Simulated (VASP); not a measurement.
# InP: convergence, G0W0 on PBE

InP, F-43m (no. 216), 2 atoms in the cell. PBE, GW; PAW potentials In_d_GW, P_GW (PBE set). VASP 6.6.1.

Wanted: quasiparticle gap at the zone centre within 0.03 eV; correction of the gap between the band edges on the mesh within 0.03 eV.

GW scheme: G0W0; Iterations: 1.

Correction of the gap between the band edges on the mesh: the quasiparticle gap less the starting one, each between the band edges on the mesh, wherever they lie.

POSCAR:
```
InP
1.0
    0.0000000000      2.9305000000      2.9305000000
    2.9305000000      0.0000000000      2.9305000000
    2.9305000000      2.9305000000      0.0000000000
In P
1 1
Direct
    0.0000000000      0.0000000000      0.0000000000
    0.7500000000      0.7500000000      0.7500000000
```

The series start from Grid for exchange (PRECFOCK): Normal; Response cutoff (eV): 100; Band count (at most all that the basis holds): filled + 1.5 x plane waves under ENCUTGW; Orbital cutoff (eV): 350; k mesh: 3 3 3; Frequency points: 96; Groups of k points: 1. Each series keeps the choices made before it, and each single choice may use up half of a tolerance. Times cover all steps of a run.

## Grid for exchange (PRECFOCK)

| Grid for exchange (PRECFOCK) | Quasiparticle gap at the zone centre (eV) | Correction of the gap between the band edges on the mesh (eV) | Time (s) |
|---|---|---|---|
| Normal | 1.206 | 0.535 | 32 |
| Fast | 1.205 | 0.534 | 22 |
| Low | 1.205 | 0.534 | 22 |

Chosen: Fast, the fastest of those that stay within half of the tolerance.

## Response cutoff (eV)

| Response cutoff (eV) | Quasiparticle gap at the zone centre (eV) | Correction of the gap between the band edges on the mesh (eV) | Time (s) |
|---|---|---|---|
| 50 | 1.176 | 0.505 | 15 |
| 100 | 1.205 | 0.534 | 22 |
| 150 | 1.216 | 0.545 | 32 |
| 200 (reference) | 1.226 | 0.556 | 47 |

Chosen: 150, the loosest value from which every tighter one stays within half of the tolerance.

## Band count (at most all that the basis holds)

| Band count (at most all that the basis holds) | Quasiparticle gap at the zone centre (eV) | Correction of the gap between the band edges on the mesh (eV) | Time (s) |
|---|---|---|---|
| filled + 0.15 x plane waves under ENCUTGW | 1.253 | 0.583 | 14 |
| filled + 0.4 x plane waves under ENCUTGW | 1.223 | 0.553 | 18 |
| filled + 0.8 x plane waves under ENCUTGW | 1.225 | 0.554 | 22 |
| filled + 1.5 x plane waves under ENCUTGW | 1.216 | 0.545 | 32 |
| filled + 2.0 x plane waves under ENCUTGW (reference) | 1.216 | 0.545 | 39 |

Chosen: filled + 0.4 x plane waves under ENCUTGW.

## Orbital cutoff (eV)

| Orbital cutoff (eV) | Quasiparticle gap at the zone centre (eV) | Correction of the gap between the band edges on the mesh (eV) | Time (s) |
|---|---|---|---|
| 300 | 1.221 | 0.553 | 16 |
| 350 | 1.223 | 0.553 | 18 |
| 500 (reference) | 1.228 | 0.553 | 27 |

Chosen: 300.

## k mesh

| k mesh | Quasiparticle gap at the zone centre (eV) | Correction of the gap between the band edges on the mesh (eV) | Time (s) |
|---|---|---|---|
| 2 2 2 | 1.144 | 0.543 | 12 |
| 3 3 3 | 1.221 | 0.553 | 16 |
| 4 4 4 | 1.243 | 0.553 | 36 |
| 6 6 6 (reference) | 1.281 | 0.580 | 200 |

Chosen: 6 6 6; the next looser run is off by more than half of the tolerance, so convergence isn't shown beyond this value.

## Frequency points

| Frequency points | Quasiparticle gap at the zone centre (eV) | Correction of the gap between the band edges on the mesh (eV) | Time (s) |
|---|---|---|---|
| 8 | 1.290 | 0.589 | 302 |
| 16 | 1.306 | 0.605 | 379 |
| 32 | 1.364 | 0.663 | 153 |
| 64 | 1.310 | 0.609 | 175 |
| 96 | 1.281 | 0.580 | 200 |
| 144 (reference) | 1.261 | 0.560 | 176 |

Chosen: 144; the next looser run is off by more than half of the tolerance, so convergence isn't shown beyond this value.

## Groups of k points

| Groups of k points | Quasiparticle gap at the zone centre (eV) | Correction of the gap between the band edges on the mesh (eV) | Time (s) |
|---|---|---|---|
| 1 | 1.261 | 0.560 | 176 |
| 4 | 1.261 | 0.560 | 164 |

Chosen: 1; no other choice that stays within half of the tolerance saves 30 % of the time.

A joint check of all choices isn't shown.

## The input

INCAR.step1:
```
PREC = Accurate
ENCUT = 300
ISMEAR = 0
SIGMA = 0.05
LASPH = T
LREAL = F
GGA = PE
ALGO = Normal
EDIFF = 1E-8
NELM = 150
LWAVE = T
LCHARG = F
```

INCAR.step2, as INCAR.step1 but for:
```
- ALGO = Normal
- NELM = 150
+ ALGO = Exact
+ NELM = 1
+ ISTART = 1
+ NBANDS = 92
+ LOPTICS = T
```

INCAR.step3:
```
PREC = Accurate
ENCUT = 300
ISMEAR = 0
SIGMA = 0.05
LASPH = T
LREAL = F
GGA = PE
ALGO = EVGW0
NBANDS = 92
NBANDSGW = 13
ENCUTGW = 150
NOMEGA = 144
PRECFOCK = Fast
ISTART = 1
LWAVE = F
LCHARG = F
NELMGW = 1
OMEGAMAX = 30
```

KPOINTS:
```
Automatic mesh
0
Gamma
  6 6 6
  0 0 0
```

Commands (each step's output is kept before the next begins):
```
cat potpaw_PBE.64/In_d_GW/POTCAR potpaw_PBE.64/P_GW/POTCAR > POTCAR
cp INCAR.step1 INCAR
mpirun -np 4 vasp_std > vasp.out
cp INCAR.step2 INCAR
mpirun -np 4 vasp_std > vasp.out
cp INCAR.step3 INCAR
mpirun -np 4 vasp_std > vasp.out
```

Limits: spin-orbit coupling is left out, which changes the gap somewhat with In; the sum over empty states is short: their number is 0.4 times that of the plane waves under the response cutoff.

The chosen input took VASP 6.6.1 176 s on 4 cores (Intel Xeon 6975P-C (Granite Rapids)), a shared host.
